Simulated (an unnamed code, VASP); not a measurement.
# K2NiF6 (Fm-3m): VASP beside the unnamed code, part 2 of 2

Aim: how closely do two programs agree when they are given the same cell, functional and k mesh? The cell is taken from a series of runs on this material, whose earlier steps may have relaxed, scaled, displaced or heated it; both programs get it as it stands.

VASP 6.6.1 and the unnamed code.

So far: Starting point; VASP: relaxation of cell and atoms, PBEsol.

## (3) the unnamed code: relaxation of cell and atoms, PBEsol

Level of this step: the unnamed code beside VASP: Kohn-Sham DFT, plane waves, PBEsol (unnamed code).

The unnamed code runs on its default PAW (the set named soft_2) files.

The same cell, functional, mesh and smearing now go to the unnamed code.

Input file input.yaml:

```yaml
crystal:
  lattice:
    - [0.0, 4.0012947, 4.0012947]
    - [4.0012947, 0.0, 4.0012947]
    - [4.0012947, 4.0012947, 0.0]
  atoms:
    - { symbol: K, position: [0.25, 0.25, 0.25] }
    - { symbol: K, position: [0.75, 0.75, 0.75] }
    - { symbol: Ni, position: [0.0, 0.0, 0.0] }
    - { symbol: F, position: [0.77717987, 0.22282013, 0.77717987] }
    - { symbol: F, position: [0.22282013, 0.22282013, 0.77717987] }
    - { symbol: F, position: [0.77717987, 0.77717987, 0.22282013] }
    - { symbol: F, position: [0.22282013, 0.77717987, 0.22282013] }
    - { symbol: F, position: [0.22282013, 0.77717987, 0.77717987] }
    - { symbol: F, position: [0.77717987, 0.22282013, 0.22282013] }
basis:
  ecutwfc: 420
  xc_grid: 2
hamiltonian:
  xc: pbesol
kpoints:
  mp_grid: { grid: [6, 6, 6] }
scf:
  occupations: { method: fermi_dirac, width: 0.01 }
  max_iter: 150
output:
  forces: true
  stress: true
relax:
  f_tol: 0.01
  max_steps: 60
  cell: {}
checkpoint:
  write: "../pbesol.run"
  compress: false
  write_wavefunctions: false
  write_every: 100000
```

Launch:

```
dft run input.yaml --threads 1 --pin off --max-ram 2355MiB --backend cpu --events-out ev --progress --plain --runs-dir out
```

Numbers of over 12 decimals in the logs are rounded to 6 here.

What it wrote:

```text
Engine: dft, aarch64-unknown-linux-gnu
Pseudopotentials: kind: paw
Pseudopotential: K, paw, valence charge 9, recommended cutoff 420 eV (normal), K.paw
Pseudopotential: Ni, paw, valence charge 18, recommended cutoff 420 eV (normal), Ni.paw
Pseudopotential: F, paw, valence charge 7, recommended cutoff 420 eV (normal), F.paw
Functional definition: PBEsol
  exchange = pbesol_x
  correlation = pbesol_c
Crystal: 9 atoms, lattice volume = 128.124 Å³
Basis set: ecut = 420 eV, 2445 PW (Γ), exchange–correlation on 80×80×80 points (8 copies of the dense FFT grid, shifted against one another)
Bands: 48, of which v1, the nominal top of the filled ones, is band 39 counted from 1 (38 counted from 0)
Symmetry: 48 space group operations
Space group: Fm-3m (ITA 225), of the structure as read, at distance tolerance 5.0e-5 Å
k-points: 16 of 216
Non-local potential: K, projectors of the file, l = 0: 3, l = 1: 2, l = 2: 2
Non-local potential: Ni, projectors of the file, l = 0: 3, l = 1: 2, l = 2: 3, l = 3: 1
Non-local potential: F, projectors of the file, l = 0: 2, l = 1: 2, l = 2: 1
PAW form: soft (Blöchl's): semilocal exchange-correlation on the pseudo side does not see the compensation charge
PAW frozen core: K, regenerated for the run's functional, and the local potential with it (the file was generated under x = pbe(κ = 0.804, μ = 0.219515), c = pbe(β = 0.066725))
PAW frozen core: Ni, regenerated for the run's functional, and the local potential with it (the file was generated under x = pbe(κ = 0.804, μ = 0.219515), c = pbe(β = 0.066725))
PAW frozen core: F, regenerated for the run's functional, and the local potential with it (the file was generated under x = pbe(κ = 0.804, μ = 0.219515), c = pbe(β = 0.066725))
PAW one-centre angular grid: K, 110 points (default); XC on 64 Gauss nodes
PAW one-centre angular grid: Ni, 590 points (default); XC on 64 Gauss nodes
PAW one-centre angular grid: F, 110 points (default); XC on 64 Gauss nodes
Initial density: superposition of atomic densities (neutral atoms: chi_scale 0, normalization atom), corrected by the library's trained network
Initial wavefunctions: pseudopotential atomic-orbital guess
Functional: x = pbesol(κ = 0.804, μ = 0.123457), c = pbesol(β = 0.046)
SCF iter   1: F=—  HF=-13643.046815 eV  |F-HF|=—  |Δ(HF+E_count)|=         —  Δρ=1.26e-2  dr2=1.20e-1  ethr=1.77e-3  ⟨swp⟩=7.7  Hψ=3001  notcnv=0
preconditioner: auto → Resta (q_TF=auto, 2.512 Å⁻¹)  ε∞=3.7  [insulator: Δε(μ)=1.703 eV  Ē_g=16.773 eV  σ=0.010 eV  W_gap=1.00  n_scr=26 (ndim 8)  ℏωp=27.4 eV  f_vac=0.159  D(μ)=0.00/eV (n_scr^D=0)  ε∞_Penn≈3.7]
SCF iter   2: F=—  HF=-13643.013202 eV  |F-HF|=—  |Δ(HF+E_count)|=   3.36e-2  Δρ=5.78e-3  dr2=2.55e-2  ethr=1.54e-4  ⟨swp⟩=2.4  Hψ=1518  notcnv=0  defer=31
SCF iter   3: F=—  HF=-13643.015243 eV  |F-HF|=—  |Δ(HF+E_count)|=   2.04e-3  Δρ=6.32e-3  dr2=3.74e-2  ethr=3.28e-5  ⟨swp⟩=2.9  Hψ=1497  notcnv=0  defer=31
SCF iter   4: F=—  HF=-13643.010397 eV  |F-HF|=—  |Δ(HF+E_count)|=   4.85e-3  Δρ=1.19e-3  dr2=9.17e-4  ethr=3.28e-5  ⟨swp⟩=2.0  Hψ=916  notcnv=0  defer=31
SCF iter   5: F=—  HF=-13643.010502 eV  |F-HF|=—  |Δ(HF+E_count)|=   1.04e-4  Δρ=1.51e-4  dr2=2.21e-5  ethr=1.18e-6  ⟨swp⟩=2.0  Hψ=1411  notcnv=0  defer=31
SCF iter   6: F=—  HF=-13643.010530 eV  |F-HF|=—  |Δ(HF+E_count)|=   2.81e-5  Δρ=8.70e-5  dr2=7.04e-6  ethr=2.83e-8  ⟨swp⟩=2.0  Hψ=1169  notcnv=0  defer=31
SCF iter   7: F=—  HF=-13643.010531 eV  |F-HF|=—  |Δ(HF+E_count)|=   1.22e-6  Δρ=4.98e-5  dr2=2.32e-6  ethr=9.03e-9  ⟨swp⟩=1.0  Hψ=737  notcnv=0  defer=31
SCF iter   8: F=—  HF=-13643.010531 eV  |F-HF|=—  |Δ(HF+E_count)|=   5.55e-8  Δρ=9.60e-6  dr2=1.05e-7  ethr=1.28e-10  ⟨swp⟩=3.8  Hψ=2896  notcnv=0
SCF iter   9: F=-13643.010531 eV  HF=-13643.010531 eV  |F-HF|=2.65e-9  |Δ(HF+E_count)|=   2.27e-8  Δρ=2.29e-6  dr2=7.21e-9  ethr=1.28e-10  ⟨swp⟩=4.0  Hψ=2178  notcnv=0
SCF 1 converged in 9 iterations: F = -13643.010531 eV  dr2 = 7.21e-9
  greatest PAW one-centre occupation: 1.000 electrons in one spin orbital (limit 2), on the Ni atom at site 2 (counted from 0), in its partial waves of l = 0
relax step   1: F+E_penalty+E_count = -13643.01053087 eV  Δ(F+E_penalty+E_count) = +0.000e0 eV  max|allowed force component| = 4.487e-2 eV/Å  Δτ_max = 0.0000 Å  P = +0.559 GPa  Ω = 128.124 Å³  (9 SCF iters, dr2 threshold 1.00e-7 eV, accepted)
[...]
relax step   6: F+E_penalty+E_count = -13643.01974483 eV  Δ(F+E_penalty+E_count) = -2.865e-3 eV  max|allowed force component| = 2.252e-4 eV/Å  Δτ_max = 0.0000 Å  P = +0.062 GPa  Ω = 131.869 Å³  stress off target by 6.16e-2 GPa  SCF on the basis re-selected at this cell (its energy is not comparable with the rows above)  (7 SCF iters)
[...]
relax step   7: F+E_penalty+E_count = -13643.01853576 eV  Δ(F+E_penalty+E_count) = +1.209e-3 eV  max|allowed force component| = 1.269e-3 eV/Å  Δτ_max = 0.0014 Å  P = +0.011 GPa  Ω = 132.187 Å³  energy of the carried Pulay correction = -1.277e-3 eV  (8 SCF iters, dr2 threshold 9.48e-9 eV, accepted)
[...]
relax step   8: F+E_penalty+E_count = -13643.02033726 eV  Δ(F+E_penalty+E_count) = -1.801e-3 eV  max|allowed force component| = 1.360e-3 eV/Å  Δτ_max = 0.0000 Å  P = +0.017 GPa  Ω = 132.187 Å³  stress off target by 1.68e-2 GPa  SCF on the basis re-selected at this cell (its energy is not comparable with the rows above)  (6 SCF iters)
basis re-selected at this cell: Δ(F+E_penalty+E_count) = -1.801e-3 eV, ΔP = +0.006 GPa vs the last step (what re-selecting the basis moved, of the pressure what is left beyond the Pulay correction that the steps carried, after the strain that the cell walked since its last selection, with what the two solves' SCF thresholds leave and, on support functions, any second-order correction that the steps lacked; it is no m [...]
SCF converged after 6 iterations
Free energy (F): -13643.020337 eV
Harris-Foulkes:  -13643.020337 eV  (|F-HF|=2.91e-11)
Internal energy: -13643.020337 eV  (E = F + TS)
E sigma→0 (E₀):  -13643.020337 eV
Fermi energy:    2.672918 eV
--- Per-component energies (eV) ---
  E_band       = -1008.215509
  E_kinetic    = 2015.999113
  E_local      = -11317.850417  (includes V_loc(G=0)·N_el)
  E_nonlocal   = 1092.560704
  E_hartree    = 4595.963912
  E_xc         = -822.117540
  E_vxc        = -1043.554678  (∫ρ·V_xc dr)
  E_paw        = -4264.010727  (= ΣΔE_a)
  E_vpaw       = -947.311074  (= ΣTr[D̂ρ^β])
  E_aug_tail   = 0.013417  (compensation charges beyond the density's cutoff)
  E_ewald      = -4944.246514
  E_core_change = 0.667715  (= ΣΔE_core)
  E_smearing   = -0.000000  (= −TS)
  E_closure    = -0.000000  (closes the sum)
  Σ components = -13643.020337   (vs F -13643.020337, Δ=0.00e0)
--- Forces (eV/Å), atoms counted from 1 ---
  atom   1  K     -0.00000000    -0.00000000     0.00000000
  atom   2  K      0.00000000     0.00000000    -0.00000000
  atom   3  Ni     0.00000000    -0.00000000    -0.00000000
  atom   4  F     -0.00000000    -0.00136040    -0.00000000
  atom   5  F     -0.00000000     0.00000000     0.00136040
  atom   6  F      0.00000000    -0.00000000    -0.00136040
  atom   7  F      0.00000000     0.00136040     0.00000000
  atom   8  F     -0.00136040     0.00000000     0.00000000
  atom   9  F      0.00136040    -0.00000000    -0.00000000
  max |Σ_I F_I| component: 1.59e-18 eV/Å
--- Stress (GPa, compression-positive) ---
        0.016775      -0.000000      -0.000000
       -0.000000       0.016775      -0.000000
       -0.000000       0.000000       0.016775
  P = ⅓ Tr σ = 0.0168 GPa (0.168 kbar)
--- Relaxed structure (5 steps of the walk, 5 accepted, 3 SCFs on fresh bases) ---
  F+E_penalty+E_count = -13643.02033726 eV   max|allowed force component| = 1.360e-3 eV/Å   (the final SCF, on the basis selected at the relaxed cell)
  cell:  # Å, volume = 132.1871 Å³
    - [0, 4.043148, 4.043148]
    - [4.043148, 0, 4.043148]
    - [4.043148, 4.043148, 0]
  atoms:
    - { symbol: K, position: [0.25, 0.25, 0.25] }
    - { symbol: K, position: [0.75, 0.75, 0.75] }
    - { symbol: Ni, position: [0, -1.6859909996184316e-19, 0] }
    - { symbol: F, position: [0.779591, 0.220409, 0.779591] }
    - { symbol: F, position: [0.220409, 0.220409, 0.779591] }
    - { symbol: F, position: [0.779591, 0.779591, 0.220409] }
    - { symbol: F, position: [0.220409, 0.779591, 0.220409] }
    - { symbol: F, position: [0.220409, 0.779591, 0.779591] }
    - { symbol: F, position: [0.779591, 0.220409, 0.220409] }
```

Wall time 38 s (1 thread of Arm Neoverse V2, shared host); peak memory 0.42 GiB.

## (4) Side by side

Known differences besides the potentials themselves: the data sets hold 78 valence electrons in the unnamed code (on its default PAW (the set named soft_2) files) and 70 in VASP; the cutoff is 420 eV in the unnamed code and 600 eV in VASP; the unnamed code makes its cores anew for this functional, VASP keeps those of its PBE data sets; the unnamed code adds a Pulay correction to the stress that steers its cell, VASP none. Total energies have different zeros and are not compared.

Both answers:

| quantity | unnamed code | VASP | difference |
| --- | --- | --- | --- |
| volume (Å³) | 132.19 | 131.00 | +0.90 % |
| edge a after relaxation, in the typed setting (Å) | 5.718 | 5.701 | +0.30 % |

## (5) Results

| Property | Result |
| --- | --- |
| difference in volume (relaxation of cell and atoms, PBEsol) | 0.90 % |

What this shows: The difference in volume is 0.90 % (relaxation of cell and atoms, PBEsol), within the 1.2 % picked in this series as the mark of a large difference, as far as the stopping tolerances let one tell. The data sets hold unlike numbers of valence electrons (78 in the unnamed code and 70 in VASP), so part of the differences may come from the potentials. How closely two codes agree says nothing of how well the functional describes the real material.

[Lines on the potential files, build, host, timing and source positions are cut from VASP's logs without a mark.]

[Logs are printed without paths, hosts, clocks, repeated set-up lines and the standing remarks that a program may print on its own settings, such as how far it seeks lower states.]

[Hosts, paths, dates, database ids (printed as entryN), source tags and the programs' standing remarks are cut or masked in the printed files.]

[VASP runs that did not converge can be left out without a line of their own.]
